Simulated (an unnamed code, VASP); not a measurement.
# LuTe in two plane-wave programs, part 2 of 2

Aim: how closely do two programs agree when they are given the same cell, functional and k mesh? The cell is taken from a series of runs on this material, whose earlier steps may have relaxed, scaled, displaced or heated it; both programs get it as it stands.

VASP 6.6.1 and the unnamed code.

So far. Step 2 (VASP: zone-centre phonons, PBEsol): The data set Lu_3 holds the 4f electrons frozen in the core, so no f bands or f moments appear.

## Step 3: unnamed code: zone-centre phonons, PBEsol

Level of this step: the unnamed code beside VASP: Kohn-Sham DFT, plane waves, PBEsol (unnamed code).

The unnamed code runs on its PAW soft_1 files.

The same cell, functional, mesh and smearing now go to the unnamed code, which takes its cutoff from its data sets.

Input file input.yaml:

```yaml
crystal:
  lattice:
    - [0.0, 2.944843732, 2.944843732]
    - [2.944843732, 0.0, 2.944843732]
    - [2.944843732, 2.944843732, 0.0]
  atoms:
    - { symbol: Lu, position: [0.0, 0.0, 0.0] }
    - { symbol: Te, position: [0.5, 0.5, 0.5] }
kpoints:
  mp_grid: { grid: [12, 12, 12] }
hamiltonian:
  xc: pbesol
  pseudopotentials: { kind: paw, paw: { folder: soft_1 }, xc_functional: pbe }
scf:
  occupations: { method: methfessel_paxton, width: 0.2 }
output:
  eigenvalues: true
phonons:
  method: dfpt
  qmesh: [4, 4, 4]
  temperatures: { t_max: 1000, t_step: 50 }
  qpath:
    path:
      - [[0.0, 0.0, 0.0], [0.5, 0.0, 0.5], [0.625, 0.25, 0.625]]
      - [[0.375, 0.375, 0.75], [0.0, 0.0, 0.0], [0.5, 0.5, 0.5], [0.5, 0.25, 0.75], [0.5, 0.0, 0.5]]
    npoints: 10
```

Started as:

```bash
> dft run input.yaml --threads 4 --pin off --max-ram 10240MiB --backend cpu --events-out ev --progress --plain --runs-dir out
```

Numbers of over 12 decimals in the logs are rounded to 6 here.

What it wrote:

```text
Engine: dft, aarch64-unknown-linux-gnu
Pseudopotentials: kind: paw
Pseudopotential: Lu, paw, valence charge 25, recommended cutoff 420 eV (normal), soft_1/Lu.paw
Pseudopotential: Te, paw, valence charge 16, recommended cutoff 420 eV (normal), soft_1/Te.paw
Functional definition: PBEsol
  exchange = pbesol_x
  correlation = pbesol_c
Crystal: 2 atoms, lattice volume = 51.076 Å³
Basis set: ecut = 420 eV, 965 PW (Γ), exchange–correlation on 60×60×60 points (8 copies of the dense FFT grid, shifted against one another)
Bands: 25, of which v1, the nominal top of the filled ones, is band 21 counted from 1 (20 counted from 0)
Symmetry: 48 space group operations
k-points: 72 of 1728
Non-local potential: Lu, projectors of the file, l = 0: 3, l = 1: 2, l = 2: 2, l = 3: 3
Non-local potential: Te, projectors of the file, l = 0: 2, l = 1: 2, l = 2: 2, l = 3: 1
PAW form: soft (Blöchl's): semilocal exchange-correlation on the pseudo side does not see the compensation charge
PAW frozen core: Lu, regenerated for the run's functional, and the local potential with it (the file was generated under x = pbe(κ = 0.804, μ = 0.219515), c = pbe(β = 0.066725))
PAW frozen core: Te, regenerated for the run's functional, and the local potential with it (the file was generated under x = pbe(κ = 0.804, μ = 0.219515), c = pbe(β = 0.066725))
PAW one-centre angular grid: Lu, 590 points (default); XC on 64 Gauss nodes
PAW one-centre angular grid: Te, 590 points (default); XC on 64 Gauss nodes
Initial density: superposition of atomic densities (chi_scale 0.1, normalization cell, long waves kept (reshape's long-wave potential 0.00 eV rms))
Initial wavefunctions: pseudopotential atomic-orbital guess
Functional: x = pbesol(κ = 0.804, μ = 0.123457), c = pbesol(β = 0.046)
SCF iter   1: F=—  HF=-21516.915450 eV  |F-HF|=—  |Δ(HF+E_count)|=         —  Δρ=5.88e-2  dr2=2.87e0  ethr=3.10e-3  ⟨swp⟩=7.3  Hψ=19672  notcnv=0
automatic band count: the SCF goes on with 29 bands, as 25 were too few: the levels above may hold too much charge
preconditioner: auto → Kerker (q_TF=auto, 2.630 Å⁻¹)  [metal: Δε(μ)=0.020 eV  Ē_g=11.796 eV  σ=0.200 eV  W_gap=0.08  n_scr=14 (ndim 8)  ℏωp=24.9 eV  f_vac=0.000  D(μ)=0.98/eV (n_scr^D=8)]
SCF iter   2: F=—  HF=-21516.210737 eV  |F-HF|=—  |Δ(HF+E_count)|=   7.05e-1  S|Δr|=    0.00e0  Δρ=2.53e-2  dr2=6.25e-1  ethr=3.10e-3  ⟨swp⟩=4.6  Hψ=5405  notcnv=0  defer=187
SCF iter   3: F=—  HF=-21516.059171 eV  |F-HF|=—  |Δ(HF+E_count)|=   1.52e-1  S|Δr|=    0.00e0  Δρ=2.01e-2  dr2=2.61e-1  ethr=1.52e-3  ⟨swp⟩=3.5  Hψ=4579  notcnv=0  defer=191
SCF iter   4: F=—  HF=-21515.893751 eV  |F-HF|=—  |Δ(HF+E_count)|=   1.65e-1  S|Δr|=    0.00e0  Δρ=4.69e-3  dr2=8.18e-3  ethr=6.37e-4  ⟨swp⟩=3.1  Hψ=5536  notcnv=0  defer=193
SCF iter   5: F=—  HF=-21515.909615 eV  |F-HF|=—  |Δ(HF+E_count)|=   1.59e-2  S|Δr|=    0.00e0  Δρ=1.72e-3  dr2=7.16e-4  ethr=2.00e-5  ⟨swp⟩=3.0  Hψ=4859  notcnv=0  defer=193
SCF iter   6: F=—  HF=-21515.908549 eV  |F-HF|=—  |Δ(HF+E_count)|=   1.07e-3  S|Δr|=    0.00e0  Δρ=3.52e-4  dr2=5.63e-5  ethr=1.75e-6  ⟨swp⟩=3.0  Hψ=3904  notcnv=0  defer=193
SCF iter   7: F=—  HF=-21515.908572 eV  |F-HF|=—  |Δ(HF+E_count)|=   2.30e-5  S|Δr|=    0.00e0  Δρ=1.42e-4  dr2=9.30e-6  ethr=1.37e-7  ⟨swp⟩=3.1  Hψ=4583  notcnv=0  defer=193
SCF iter   8: F=—  HF=-21515.908572 eV  |F-HF|=—  |Δ(HF+E_count)|=   7.96e-7  S|Δr|=    0.00e0  Δρ=5.58e-5  dr2=1.16e-6  ethr=2.27e-8  ⟨swp⟩=2.6  Hψ=3357  notcnv=0  defer=193
SCF iter   9: F=—  HF=-21515.908571 eV  |F-HF|=—  |Δ(HF+E_count)|=   6.50e-7  S|Δr|=    0.00e0  Δρ=8.28e-6  dr2=4.24e-8  ethr=2.84e-9  ⟨swp⟩=2.1  Hψ=3286  notcnv=0  defer=193
SCF iter  10: F=—  HF=-21515.908571 eV  |F-HF|=—  |Δ(HF+E_count)|=   5.11e-9  S|Δr|=    0.00e0  Δρ=1.66e-6  dr2=2.15e-9  ethr=1.03e-10  ⟨swp⟩=2.8  Hψ=3887  notcnv=0  defer=193
SCF iter  11: F=—  HF=-21515.908571 eV  |F-HF|=—  |Δ(HF+E_count)|=  2.47e-10  S|Δr|=    0.00e0  Δρ=2.85e-7  dr2=2.96e-11  ethr=5.25e-12  ⟨swp⟩=2.6  Hψ=3400  notcnv=0  defer=193
SCF iter  12: F=-21515.908571 eV  HF=-21515.908571 eV  |F-HF|=3.64e-12  |Δ(HF+E_count)|=  1.46e-11  S|Δr|=    0.00e0  Δρ=7.17e-8  dr2=1.36e-12  ethr=1.00e-12  ⟨swp⟩=18.4  Hψ=19138  notcnv=0
SCF 1 converged in 12 iterations: F = -21515.908571 eV  dr2 = 1.36e-12
  greatest PAW one-centre occupation: 0.998 electrons in one spin orbital (limit 2), on the Te atom at site 1 (counted from 0), in its partial waves of l = 2
phonons: the bands overlap, so this run is a metal and interpolates without the dipole-dipole term. If the crystal is really an insulator or semiconductor, its LO-TO splitting is missing
NSCF: frozen V_eff on 72 k-points
WARN: eigensolver did not converge (k=0): 1 band(s) unlocked after 20 sweeps at ethr=1.01e-12 eV (storage-precision floor; scheduled 1.00e-12 eV) (lowest unlocked band 28, counted from 0; max residual 5.48e-6 eV among the unlocked bands, 5.48e-6 eV over every band; other slots of this pass that fall short are told together in one closing line; warning suppressed until the next SCF loop or pass starts)
NSCF: frozen V_eff on 163 k-points
DFPT response loops at q = (0, 0, 0) (fractional): preconditioner auto → Kerker (q_TF=auto, 2.630 Å⁻¹) (partly filled bands, converged f_vac=0.000); β = 1.00, the filter's whole step (`scf.mixing.beta` (0.50) is not read by the response loops under this deck's `scf.mixing.preconditioner`; to damp them name `kerker` or `kerker_dos`, under which they read `scf.mixing.beta`, and type it under 1.00, their step now; both keys bind the ground state too); Broyden in place of MSR1
NSCF: frozen V_eff on 1872 k-points
DFPT response loops at q = (0, 0, 0.25) (fractional): mixed as the last ones told, above
NSCF: frozen V_eff on 952 k-points
DFPT response loops at q = (0, 0, -0.5) (fractional): mixed as the last ones told, above
NSCF: frozen V_eff on 1020 k-points
DFPT response loops at q = (0, 0.25, 0.25) (fractional): mixed as the last ones told, above
NSCF: frozen V_eff on 3456 k-points
DFPT response loops at q = (0, 0.25, -0.5) (fractional): mixed as the last ones told, above
NSCF: frozen V_eff on 1872 k-points
DFPT response loops at q = (0, 0.25, -0.25) (fractional): mixed as the last ones told, above
NSCF: frozen V_eff on 560 k-points
DFPT response loops at q = (0, -0.5, -0.5) (fractional): mixed as the last ones told, above
NSCF: frozen V_eff on 1020 k-points
DFPT response loops at q = (0.25, -0.5, -0.25) (fractional): mixed as the last ones told, above
SCF converged after 12 iterations
Stability not checked: this state was not tested for a lower state beside it, because cold or Methfessel-Paxton smearing, or corrected tetrahedra, fill the levels in a way that the test cannot read (fill_not_monotonic; see scf.lower_state_search)
Free energy (F): -21515.908571 eV
Harris-Foulkes:  -21515.908571 eV  (|F-HF|=3.64e-12)
Internal energy: -21515.912344 eV  (E = F + TS)
E sigma→0 (E₀):  -21515.909514 eV
Entropy (-TS):   0.003773 eV (1.887 meV/atom)
Fermi energy:    15.512170 eV
--- Per-component energies (eV) ---
  E_band       = -170.261637
  E_kinetic    = 597.098587
  E_local      = -8239.157175  (includes V_loc(G=0)·N_el)
  E_nonlocal   = 755.449631
  E_hartree    = 3600.412403
  E_xc         = -329.984962
  E_vxc        = -357.044312  (∫ρ·V_xc dr)
  E_paw        = -11897.806201  (= ΣΔE_a)
  E_vpaw       = -127.433287  (= ΣTr[D̂ρ^β])
  E_aug_tail   = 0.000068  (compensation charges beyond the density's cutoff)
  E_ewald      = -6003.491392
  E_core_change = 1.566696  (= ΣΔE_core)
  E_smearing   = 0.003773  (= −TS)
  E_closure    = -0.000000  (closes the sum)
  Σ components = -21515.908571   (vs F -21515.908571, Δ=0.00e0)
--- Band table (eV; the first three rows and the last of 72) ---
  k-point 0: bands = [... 17 lower, 13.4133, 13.4133, 13.4133, 15.1941, 15.1941, 15.1941, 15.9788, 15.9788, ... 4 higher]
  k-point 1: bands = [... 17 lower, 12.7230, 13.0829, 13.0829, 15.3446, 15.3446, 15.3719, 16.3851, 16.3851, ... 4 higher]
  k-point 2: bands = [... 17 lower, 11.5189, 12.4704, 12.4704, 15.5058, 15.6663, 15.6663, 17.3393, 17.3393, ... 4 higher]
  k-point 71: bands = [... 17 lower, 10.3298, 10.3298, 10.3872, 16.4613, 16.4613, 16.4858, 18.6370, 18.8066, ... 4 higher]
--- Phonons (Γ-DFPT): 2 representative perturbations + reference (Σ response iterations 6) ---
  ASR residual: 1.524e-4 → 0.000e0 eV/Å²; symmetrization residual: 1.731e-5 eV/Å²
  ASR residual per site (eV/Å²): 1.52e-4 1.91e-5
  Γ frequencies (cm⁻¹): 0.00 0.00 0.00 162.03 162.03 162.03
--- Phonons (arbitrary-q DFPT): 8 irreducible q on the 4×4×4 mesh ---
  q = [0.0000, 0.0000, 0.0000] (star 1, of the zone-centre solve; hermiticity 4.86e-6, symmetrization 2.79e-12): -0.00 -0.00 0.00 162.03 162.03 162.03
  q = [0.0000, 0.0000, 0.2500] (star 8, 2 solved perturbations on 936 of 1728 k-point pairs; hermiticity 1.73e-6, symmetrization 2.94e-12): 60.20 60.20 66.13 152.74 152.74 154.95
  q = [0.0000, 0.0000, -0.5000] (star 4, 2 solved perturbations on 476 of 1728 k-point pairs; hermiticity 1.49e-13, symmetrization 4.12e-12): 67.71 93.13 93.13 135.68 135.68 147.23
  q = [0.0000, 0.2500, 0.2500] (star 6, 4 solved perturbations in 1608 linear systems a pass and spin channel, the states on 510 of 1728 k-point pairs; hermiticity 2.49e-6, symmetrization 1.03e-12): 22.87 22.87 87.75 140.60 163.75 163.75
  q = [0.0000, 0.2500, -0.5000] (star 24, 4 solved perturbations in 5328 linear systems a pass and spin channel, the states on 1728 of 1728 k-point pairs; hermiticity 2.79e-6, symmetrization 5.63e-13): 24.60 59.05 60.83 155.13 155.26 157.80
  q = [0.0000, 0.2500, -0.2500] (star 12, 4 solved perturbations in 2892 linear systems a pass and spin channel, the states on 936 of 1728 k-point pairs; hermiticity 3.24e-6, symmetrization 1.15e-12): 23.85 74.70 88.97 135.13 143.28 162.56
  q = [0.0000, -0.5000, -0.5000] (star 3, 4 solved perturbations in 886 linear systems a pass and spin channel, the states on 280 of 1728 k-point pairs; hermiticity 4.76e-7, symmetrization 2.72e-12): -39.04 3.98 3.98 163.78 163.78 168.29
  q = [0.2500, -0.5000, -0.2500] (star 6, 4 solved perturbations in 1544 linear systems a pass and spin channel, the states on 510 of 1728 k-point pairs; hermiticity 2.22e-6, symmetrization 1.77e-12): -18.49 -18.49 77.70 138.48 165.16 165.16
  sum rule: each row above includes the acoustic sum rule's correction from the zone centre's row sums; it moved no ω² by more than (0.49 cm⁻¹)²
  mesh force constants: q→R imaginary residual 6.71e-18; ASR residual 1.524e-4 → 0.000e0 eV/Å²; symmetrization residual 8.882e-15 eV/Å²
  interpolated dispersion: 62 rows × 6 modes
  density of states and harmonic sums: on the 20×20×20 q-mesh, interpolated from the force constants of a 4×4×4 supercell (no non-analytic term)
  largest difference from the sums on the solved wave vectors: F 1.27e-2 eV, S 1.59e-5 and C_V 1.74e-6 eV/K
  zero-point energy: 0.037999 eV/cell   skipped modes (ω ≤ 0): 71, of them read as no rigid motion or as one in doubt: 68 (2.606e-1 modes/cell left out, lowest -40.86 cm⁻¹)   left out of the sums: 4.35e-2 of the cell's modes: C_V's classical limit lies that fraction below 3 k_B per atom; for a crystal, a wire or a layer, F and S can be off by more, and a phonons.interpolated_qmesh denser along its periods is the remedy for the sampling
```

Wall time 8.5 min (4 threads of Arm Neoverse V2, shared host); peak memory 5.6 GiB.

## Step 4: Comparison

Known differences besides the potentials themselves: VASP's run holds the zone centre alone; the data sets hold 41 valence electrons in the unnamed code (on its PAW soft_1 files) and 15 in VASP; the cutoff is 420 eV in the unnamed code and 500 eV in VASP; the unnamed code makes its cores anew for this functional, VASP keeps those of its PBE data sets. Total energies have different zeros and are not compared.

Compared:

```
                  quantity  unnamed  VASP  difference
optical mode 1 to 3 (cm⁻¹)   162.0  163.2     -0.70 %
```

Modes are paired by rising frequency, not by their patterns, so a pair may set unlike modes beside each other; they are those without the splitting of longitudinal modes.

## Step 5: What came out

| Property | Result |
| --- | --- |
| r.m.s. difference of the optical zone-centre modes, each program's sorted by frequency (zone-centre phonons, PBEsol) | 1.1 cm⁻¹ |
| difference in optical mode 1 to 3 (zone-centre phonons, PBEsol) | -0.7 % |

**Reading.** The r.m.s. difference of the optical zone-centre modes, each program's sorted by frequency is 1.1 cm⁻¹ (zone-centre phonons, PBEsol). The data sets hold unlike numbers of valence electrons (41 in the unnamed code and 15 in VASP), so part of the differences may come from the potentials. Among the rows given in per cent, the largest difference of the zone-centre phonons, PBEsol pair is in optical mode 1 to 3, -0.7 %. Such differences can come from data sets, numerical settings and the points named under the comparisons, not from the functional's error against experiment.

[Lines on the potential files, build, host, timing and source positions are cut from VASP's logs without a mark.]

[Logs are printed without paths, hosts, clocks, repeated set-up lines and the standing remarks that a program may print on its own settings, such as how far it seeks lower states.]

[Hosts, paths, dates, database ids (printed as entryN), source tags and the programs' standing remarks are cut or masked in the printed files.]

[VASP runs that did not converge can be left out without a line of their own.]
